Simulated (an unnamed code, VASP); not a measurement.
# Au (Gold) in two plane-wave programs

Aim: how closely do two programs agree when they are given the same cell, functional and k mesh? The cell is taken from a series of runs on this material, whose earlier steps may have relaxed, scaled, displaced or heated it; both programs get it as it stands.

Calculated with the unnamed code; plane waves, with VASP 6.6.1 beside it; PBE with D3(BJ).

## (1) Starting point

Symmetry: Fm-3m, No. 225, cubic system. Conventional cell: a = 4.083 Å, b = 4.083 Å, c = 4.083 Å, α = 90.00°, β = 90.00°, γ = 90.00°. Nearest to Au lie 12 Au at 2.89 Å.

## (2) VASP: relaxation of cell and atoms, PBE with D3(BJ)

The relaxed volume is the usual yardstick between codes: in a stiff, nearly cubic crystal its relative difference is about their pressure difference at one cell divided by the bulk modulus.

Lines of VASP's logs that name or quote its potential files are left out.

INCAR reads:

```
SYSTEM = Au
PREC = Accurate ; ENCUT = 600
EDIFF = 1E-6 ; ISMEAR = 1
SIGMA = 0.2 ; LREAL = .False.
LASPH = .True. ; NELM = 80
ALGO = Fast ; ISIF = 3
LWAVE = .False. ; LCHARG = .False.
GGA = PE ; IVDW = 12
IBRION = 2 ; NSW = 80
EDIFFG = -0.001
```

POSCAR reads:

```
Au
1.0
    0.0000000000      2.0417303821      2.0417303821
    2.0417303821      0.0000000000      2.0417303821
    2.0417303821      2.0417303821      0.0000000000
Au
1
Direct
    0.0000000000      0.0000000000      0.0000000000
```

KPOINTS reads:

```
Automatic mesh
0
Gamma
  20 20 20
  0 0 0
```

Potentials, in the order of the species: Au (PBE family, release 64).

Launch:

```
> mpirun -np 1 vasp_std > vasp.out
```

Numbers of over 12 decimals in the logs are rounded to 6 here.

What it wrote:

```text
[banner, memory and clock lines left out]
POSCAR found type information on POSCAR Au
 POSCAR found :  1 types and       1 ions
 LDA part: xc-table for (Slater+PW92), standard interpolation
 POSCAR, INCAR and KPOINTS ok, starting setup
 FFT: planning ... GRIDC
 FFT: planning ... GRID_SOFT
 FFT: planning ... GRID
 WAVECAR not read
 entering main loop
N       E                     dE             d eps       ncg     rms          rms(c)
DAV:   1     0.494888996220E+02    0.49489E+02   -0.63771E+03  4840   0.123E+03
DAV:   2    -0.298907179473E+01   -0.52478E+02   -0.49769E+02  4780   0.216E+02
DAV:   3    -0.346198571963E+01   -0.47291E+00   -0.47218E+00  5618   0.215E+01
DAV:   4    -0.346323757563E+01   -0.12519E-02   -0.12518E-02  5173   0.114E+00
DAV:   5    -0.346324581470E+01   -0.82391E-05   -0.82390E-05  5195   0.887E-02    0.943E+00
RMM:   6    -0.321800157842E+01    0.24524E+00   -0.41620E-01  4608   0.690E+00    0.595E+00
RMM:   7    -0.319955615590E+01    0.18445E-01   -0.55857E-02  4608   0.274E+00    0.278E+00
RMM:   8    -0.319746888626E+01    0.20873E-02   -0.50469E-03  4608   0.761E-01    0.354E-01
RMM:   9    -0.319741785226E+01    0.51034E-04   -0.57086E-04  4608   0.264E-01    0.117E-01
RMM:  10    -0.319742098028E+01   -0.31280E-05   -0.78998E-05  4608   0.874E-02    0.606E-02
RMM:  11    -0.319742253789E+01   -0.15576E-05   -0.16917E-05  4201   0.356E-02    0.117E-02
RMM:  12    -0.319742265283E+01   -0.11494E-06   -0.15302E-06  3380   0.105E-02
   1 F= -.38636960E+01 E0= -.38638157E+01  d E =-.386370E+01
[...]
2 F= -.38609050E+01 E0= -.38610517E+01  d E =0.279104E-02
[...]
3 F= -.38652298E+01 E0= -.38653628E+01  d E =-.153375E-02
[...]
4 F= -.38652282E+01 E0= -.38653607E+01  d E =-.153215E-02
[...]
5 F= -.38652295E+01 E0= -.38653623E+01  d E =-.153353E-02
[...]
6 F= -.38652297E+01 E0= -.38653626E+01  d E =-.153366E-02
[...]
7 F= -.38652292E+01 E0= -.38653620E+01  d E =0.434154E-06
       N       E                     dE             d eps       ncg     rms          rms(c)
DAV:   1    -0.320797478742E+01   -0.10592E-03   -0.56155E-05  4695   0.840E-02    0.969E-03
RMM:   2    -0.320797229402E+01    0.24934E-05   -0.42762E-06  3567   0.220E-02    0.423E-03
RMM:   3    -0.320797210135E+01    0.19266E-06   -0.35032E-07  2309   0.667E-03
   8 F= -.38652297E+01 E0= -.38653626E+01  d E =-.127003E-07
[... lines that VASP prints between these steps are left out, but for these:]
 ZBRENT: interpolating
 ZBRENT: interpolating
 ZBRENT: bisectioning
 ZBRENT: accuracy reached
 reached required accuracy - stopping structural energy minimisation
```

Parts of OUTCAR (step 2):

```text
 ion  position               nearest neighbor table
   1  0.000  0.000  0.000-

----------------------------------------------------------------------------------------

  volume of cell :      17.0226

  direct lattice vectors                    reciprocal lattice vectors
     0.000000000  2.041730382  2.041730382    -0.244890317  0.244890317  0.244890317
     2.041730382  0.000000000  2.041730382     0.244890317 -0.244890317  0.244890317
     2.041730382  2.041730382  0.000000000     0.244890317  0.244890317 -0.244890317

 Following reciprocal coordinates:
            Coordinates               Weight
  0.000000  0.000000  0.000000      1.000000
  0.050000  0.000000  0.000000      8.000000
  0.100000  0.000000  0.000000      8.000000
  0.150000  0.000000  0.000000      8.000000
  0.200000  0.000000  0.000000      8.000000
  0.250000  0.000000  0.000000      8.000000
  0.300000  0.000000  0.000000      8.000000
  0.350000  0.000000  0.000000      8.000000
  0.400000  0.000000  0.000000      8.000000
  0.450000  0.000000  0.000000      8.000000
  0.500000  0.000000  0.000000      4.000000
  0.050000  0.050000  0.000000      6.000000
  0.100000  0.050000  0.000000     24.000000
  0.150000  0.050000  0.000000     24.000000
  0.200000  0.050000  0.000000     24.000000
  0.250000  0.050000  0.000000     24.000000
  0.300000  0.050000  0.000000     24.000000
  0.350000  0.050000  0.000000     24.000000
  0.400000  0.050000  0.000000     24.000000
  0.450000  0.050000  0.000000     24.000000
  0.500000  0.050000  0.000000     24.000000
 -0.450000  0.050000  0.000000     24.000000
[...]
k-point     5 :       0.2000    0.0000    0.0000
  band No.  band energies     occupation
      1       0.7995      2.00000
      2       4.4166      2.00000
      3       4.9272      2.00000
      4       4.9272      2.00000
      5       6.1292      2.00000
      6       6.1292      2.00000
      7      22.2662      0.00000
      8      24.9773      0.00000
      9      28.9951      0.00000

 k-point     6 :       0.2500    0.0000    0.0000
  band No.  band energies     occupation
      1       1.3290      2.00000
      2       4.5233      2.00000
      3       4.9221      2.00000
      4       4.9221      2.00000
      5       6.2938      2.00000
      6       6.2938      2.00000
      7      20.3714      0.00000
      8      24.8578      0.00000
      9      29.0912      0.00000

 k-point     7 :       0.3000    0.0000    0.0000
  band No.  band energies     occupation
      1       1.7484      2.00000
      2       4.8561      2.00000
      3       4.8561      2.00000
      4       4.9165      2.00000
      5       6.5443      2.00000
      6       6.5443      2.00000
      7      18.3978      0.00000
      8      24.4553      0.00000
      9      28.5433      0.00000

 [... further k-points ...]

------------------------ aborting loop because EDIFF is reached ----------------------------------------

 Edisp (eV)   -0.65726

 E8    (eV) :    -0.2954

  FORCE on cell =-STRESS in cart. coord.  units (eV):
  Direction    XX          YY          ZZ          XY          YZ          ZX
  --------------------------------------------------------------------------------------
  augment    67.71777    67.71777    67.71777     0.00001     0.00001     0.00001
  -------------------------------------------------------------------------------------
  Total      -0.00011    -0.00011    -0.00011    -0.00000     0.00000     0.00000
  in kB      -0.01042    -0.01042    -0.01042    -0.00000     0.00000     0.00000
  external pressure =       -0.01 kB  Pullay stress =        0.00 kB

 VOLUME and BASIS-vectors are now :
 -----------------------------------------------------------------------------
  energy-cutoff  :      600.00
  volume of cell :       17.25
      direct lattice vectors                 reciprocal lattice vectors
    -0.000000000  2.050682265  2.050682265    -0.243821292  0.243821292  0.243821292
     2.050682265 -0.000000000  2.050682265     0.243821292 -0.243821292  0.243821292
     2.050682265  2.050682265  0.000000000     0.243821292  0.243821292 -0.243821292

 POSITION                                       TOTAL-FORCE (eV/Angst)
 -----------------------------------------------------------------------------------
      0.00000      0.00000      0.00000         0.000000      0.000000      0.000000
 -----------------------------------------------------------------------------------
    total drift:                                0.000000      0.000000     -0.000000

  FREE ENERGIE OF THE ION-ELECTRON SYSTEM (eV)
  ---------------------------------------------------
  free  energy   TOTEN  =        -3.8652296957 eV

  energy  without entropy=       -3.8656283231  energy(sigma->0) =       -3.86536257

 reached required accuracy - stopping structural energy minimisation

[... 17 further parts left out ...]
```

CONTCAR:

```
Au
   1.00000000000000
    -0.0000000000000000    2.0506822647973260    2.0506822647973260
     2.0506822647973260   -0.0000000000000000    2.0506822647973260
     2.0506822647973260    2.0506822647973260    0.0000000000000000
  Au
     1
Direct
     0.0000000000000000    0.0000000000000000    0.0000000000000000
```

Dispersion corrections of this kind ignore metallic screening and tend to overbind metals.

## (3) the unnamed code: relaxation of cell and atoms, PBE with D3(BJ)

The unnamed code runs on its default PAW (the set named soft_2) files.

The same cell, functional, mesh and smearing now go to the unnamed code, which takes its cutoff from its data sets.

input.yaml reads:

```yaml
crystal:
  lattice:
    - [0.0, 2.0417303821, 2.0417303821]
    - [2.0417303821, 0.0, 2.0417303821]
    - [2.0417303821, 2.0417303821, 0.0]
  atoms:
    - { symbol: Au, position: [0.0, 0.0, 0.0] }
kpoints:
  mp_grid: { grid: [20, 20, 20] }
hamiltonian:
  xc: pbe
  dispersion: d3bj
scf:
  occupations: { method: methfessel_paxton, width: 0.2 }
  lower_state_search: "off"
output:
  forces: true
  stress: true
  eigenvalues: true
relax:
  adjacent_minimum: "off"
  f_tol: 0.001
  max_steps: 60
  cell: { stress_tol: 0.01 }
```

Launch:

```
> dft run input.yaml --threads 8 --pin off --max-ram 16384MiB --backend cpu --events-out ev --progress --plain --runs-dir out
```

What it wrote:

```text
Engine: dft, aarch64-unknown-linux-gnu
Pseudopotentials: kind: paw
Pseudopotential: Au, paw, valence charge 19, recommended cutoff 420 eV (normal), Au.paw
Functional definition: PBE
  parameter kappa = 0.804
  parameter beta = 0.066725
  exchange = pbe_x(kappa = kappa, mu = beta*pi^2/3)
  correlation = pbe_c(beta = beta)
Crystal: 1 atoms, lattice volume = 17.023 Å³
Basis set: ecut = 420 eV, 331 PW (Γ), exchange–correlation on 40×40×40 points (8 copies of the dense FFT grid, shifted against one another)
Bands: 14, of which v1, the nominal top of the filled ones, is band 10 counted from 1 (9 counted from 0)
Symmetry: 48 space group operations
Space group: Fm-3m (ITA 225), of the structure as read, at distance tolerance 2.6e-5 Å
k-points: 256 of 8000
Non-local potential: Au, projectors of the file, l = 0: 3, l = 1: 2, l = 2: 2, l = 3: 1
PAW form: soft (Blöchl's): semilocal exchange-correlation on the pseudo side does not see the compensation charge
PAW one-centre angular grid: Au, 590 points (default); XC on 64 Gauss nodes
Initial density: superposition of atomic densities (neutral atoms: chi_scale 0, normalization atom), corrected by the library's trained network
Initial wavefunctions: pseudopotential atomic-orbital guess
Functional: x = pbe(κ = 0.804, μ = 0.219515), c = pbe(β = 0.066725)
SCF iter   1: F=—  HF=-13149.969619 eV  |F-HF|=—  |Δ(HF+E_count)|=         —  Δρ=1.55e-3  dr2=8.35e-5  ethr=1.77e-3  ⟨swp⟩=4.1  Hψ=17011  notcnv=0
preconditioner: auto → none  [metal: Δε(μ)=0.050 eV  Ē_g=16.056 eV  σ=0.200 eV  W_gap=0.21  n_scr=8 (ndim 8)  ℏωp=29.8 eV  f_vac=0.000  D(μ)=0.26/eV (n_scr^D=0)  sad-step TF]
SCF iter   2: F=—  HF=-13149.970012 eV  |F-HF|=—  |Δ(HF+E_count)|=   3.93e-4  S|Δr|=    0.00e0  Δρ=8.77e-4  dr2=2.86e-5  ethr=4.39e-7  ⟨swp⟩=2.5  Hψ=8068  notcnv=0
SCF iter   3: F=—  HF=-13149.970106 eV  |F-HF|=—  |Δ(HF+E_count)|=   9.38e-5  S|Δr|=    0.00e0  Δρ=1.18e-4  dr2=2.45e-6  ethr=1.51e-7  ⟨swp⟩=2.0  Hψ=4873  notcnv=0
SCF iter   4: F=-13149.970105 eV  HF=-13149.970105 eV  |F-HF|=1.82e-7  |Δ(HF+E_count)|=   8.25e-7  S|Δr|=    0.00e0  Δρ=4.88e-5  dr2=9.77e-8  ethr=5.26e-10  ⟨swp⟩=4.6  Hψ=18041  notcnv=0
SCF 1 converged in 4 iterations: F = -13149.970105 eV  dr2 = 9.77e-8
  greatest PAW one-centre occupation: 1.000 electrons in one spin orbital (limit 2), on the Au atom at site 0 (counted from 0), in its partial waves of l = 0
relax step   1: F+E_penalty+E_count = -13149.97010508 eV  Δ(F+E_penalty+E_count) = +0.000e0 eV  max|allowed force component| = 0.000e0 eV/Å  Δτ_max = 0.0000 Å  P = +2.445 GPa  Ω = 17.023 Å³  (4 SCF iters, dr2 threshold 1.00e-7 eV, accepted)
[...]
relax step   2: F+E_penalty+E_count = -13149.96618895 eV  Δ(F+E_penalty+E_count) = +3.916e-3 eV  max|allowed force component| = 0.000e0 eV/Å  Δτ_max = 0.0000 Å  P = -3.854 GPa  Ω = 17.716 Å³  energy of the carried Pulay correction = -2.487e-4 eV  (5 SCF iters, dr2 threshold 1.00e-7 eV, rejected (line search))
[...]
relax step   3: F+E_penalty+E_count = -13149.97185736 eV  Δ(F+E_penalty+E_count) = -1.752e-3 eV  max|allowed force component| = 0.000e0 eV/Å  Δτ_max = 0.0000 Å  P = -0.145 GPa  Ω = 17.285 Å³  energy of the carried Pulay correction = -9.538e-5 eV  (7 SCF iters, accepted)
[...]
relax step   4: F+E_penalty+E_count = -13149.97186993 eV  Δ(F+E_penalty+E_count) = -1.257e-5 eV  max|allowed force component| = 0.000e0 eV/Å  Δτ_max = 0.0000 Å  P = +0.001 GPa  Ω = 17.270 Å³  energy of the carried Pulay correction = -8.977e-5 eV  (2 SCF iters, dr2 threshold 5.24e-8 eV, accepted)
[...]
relax step   5: F+E_penalty+E_count = -13149.97195738 eV  Δ(F+E_penalty+E_count) = -8.744e-5 eV  max|allowed force component| = 0.000e0 eV/Å  Δτ_max = 0.0000 Å  P = -0.002 GPa  Ω = 17.270 Å³  stress off target by 2.15e-3 GPa  SCF on the basis re-selected at this cell (its energy is not comparable with the rows above)  (6 SCF iters)
basis re-selected at this cell: Δ(F+E_penalty+E_count) = -8.744e-5 eV, ΔP = -0.003 GPa vs the last step (what re-selecting the basis moved, of the pressure what is left beyond the Pulay correction that the steps carried, after the strain that the cell walked since its last selection, with what the two solves' SCF thresholds leave and, on support functions, any second-order correction that the steps lacked; it is no measure of the basis error at this ecutwfc). This SCF's stress stands 2.15e-3 GPa from its target on what of the cell is left free (relax.cell.stress_tol is 1.00e-2 GPa) and its largest allowed force component is 0.00e0 eV/Å (relax.f_tol is 1.00e-3 eV/Å): [rest of the remark cut]
SCF converged after 6 iterations
Stability not checked: this state was not tested for a lower state beside it, because cold or Methfessel-Paxton smearing, or corrected tetrahedra, fill the levels in a way that the test cannot read (fill_not_monotonic; see scf.lower_state_search)
Free energy (F): -13149.971957 eV
Harris-Foulkes:  -13149.971957 eV  (|F-HF|=3.64e-12)
Internal energy: -13149.972344 eV  (E = F + TS)
E sigma→0 (E₀):  -13149.972054 eV
Entropy (-TS):   0.000386 eV (0.386 meV/atom)
Fermi energy:    20.253781 eV
--- Per-component energies (eV) ---
  E_band       = -212.494167
  E_kinetic    = 604.925736
  E_local      = -1723.990782  (includes V_loc(G=0)·N_el)
  E_nonlocal   = 74.282633
  E_hartree    = 734.585720
  E_xc         = -228.085971
  E_vxc        = -275.347640  (∫ρ·V_xc dr)
  E_paw        = -9706.732356  (= ΣΔE_a)
  E_vpaw       = -361.537025  (= ΣTr[D̂ρ^β])
  E_aug_tail   = 0.001469  (compensation charges beyond the density's cutoff)
  E_ewald      = -2904.302232
  E_disp       = -0.656562  (pairwise vdW)
  E_smearing   = 0.000386  (= −TS)
  E_closure    = -0.000000  (closes the sum)
  Σ components = -13149.971957   (vs F -13149.971957, Δ=0.00e0)
--- Forces (eV/Å), atoms counted from 1 ---
  atom   1  Au     0.00000000     0.00000000     0.00000000
  max |Σ_I F_I| component: 2.67e-32 eV/Å
--- Stress (GPa, compression-positive) ---
       -0.002148      -0.000000      -0.000000
       -0.000000      -0.002148      -0.000000
       -0.000000      -0.000000      -0.002148
  P = ⅓ Tr σ = -0.0021 GPa (-0.021 kbar)
--- Band table (eV; the first three rows and the last of 256) ---
  k-point 0: bands = [... 6 lower, 15.6597, 15.6597, 17.1449, 17.1449, 34.7684, 38.6913, 38.6913, 38.6913]
  k-point 1: bands = [... 6 lower, 15.6897, 15.6897, 17.1311, 17.1311, 34.8697, 38.1056, 38.7924, 38.7924]
  k-point 2: bands = [... 6 lower, 15.7704, 15.7704, 17.1004, 17.1004, 35.1173, 36.8325, 39.0815, 39.0815]
  k-point 255: bands = [... 6 lower, 15.2044, 16.9995, 18.6416, 24.9433, 26.5401, 26.5401, 29.6246, 42.6920]
--- Relaxed structure (4 steps of the walk, 3 accepted, 1 SCFs on fresh bases) ---
  F+E_penalty+E_count = -13149.97195738 eV   max|allowed force component| = 0.000e0 eV/Å   (the final SCF, on the basis selected at the relaxed cell)
  cell:  # Å, volume = 17.2695 Å³
    - [0, 2.051556, 2.051556]
    - [2.051556, 0, 2.051556]
    - [2.051556, 2.051556, 0]
  atoms:
    - { symbol: Au, position: [0.0, 0.0, 0.0] }
```

Elapsed: 2.6 s, on 8 threads of Arm Neoverse V1, shared host; peak memory 0.4 GiB.

## (4) Side by side

Known differences besides the potentials themselves: the data sets hold 19 valence electrons in the unnamed code (on its default PAW (the set named soft_2) files) and 11 in VASP; the cutoff is 420 eV in the unnamed code and 600 eV in VASP; the unnamed code adds a Pulay correction to the stress that steers its cell, VASP none. Total energies have different zeros and are not compared.

Both answers:

```
                                         quantity  unnamed  VASP  difference
                                      volume (Å³)   17.27  17.25     +0.13 %
edge a after relaxation, in the typed setting (Å)   2.901  2.900     +0.04 %
```

## (5) What came out

```yaml
difference_in_volume_relaxation_of_cell_and_atoms_pbe_with_d3_bj: 0.13 %
```

**Reading.** The difference in volume is 0.13 % (relaxation of cell and atoms, PBE with D3(BJ)), within the 1.2 % picked in this series as the mark of a large difference, as far as the stopping tolerances let one tell. The data sets hold unlike numbers of valence electrons (19 in the unnamed code and 11 in VASP), so part of the differences may come from the potentials. How closely two codes agree says nothing of how well the functional describes the real material.

[Lines on the potential files, build, host, timing and source positions are cut from VASP's logs without a mark.]

[Logs are printed without paths, hosts, clocks, repeated set-up lines and the standing remarks that a program may print on its own settings, such as how far it seeks lower states.]

[Hosts, paths, dates, database ids (printed as entryN), source tags and the programs' standing remarks are cut or masked in the printed files.]

[VASP runs that did not converge can be left out without a line of their own.]
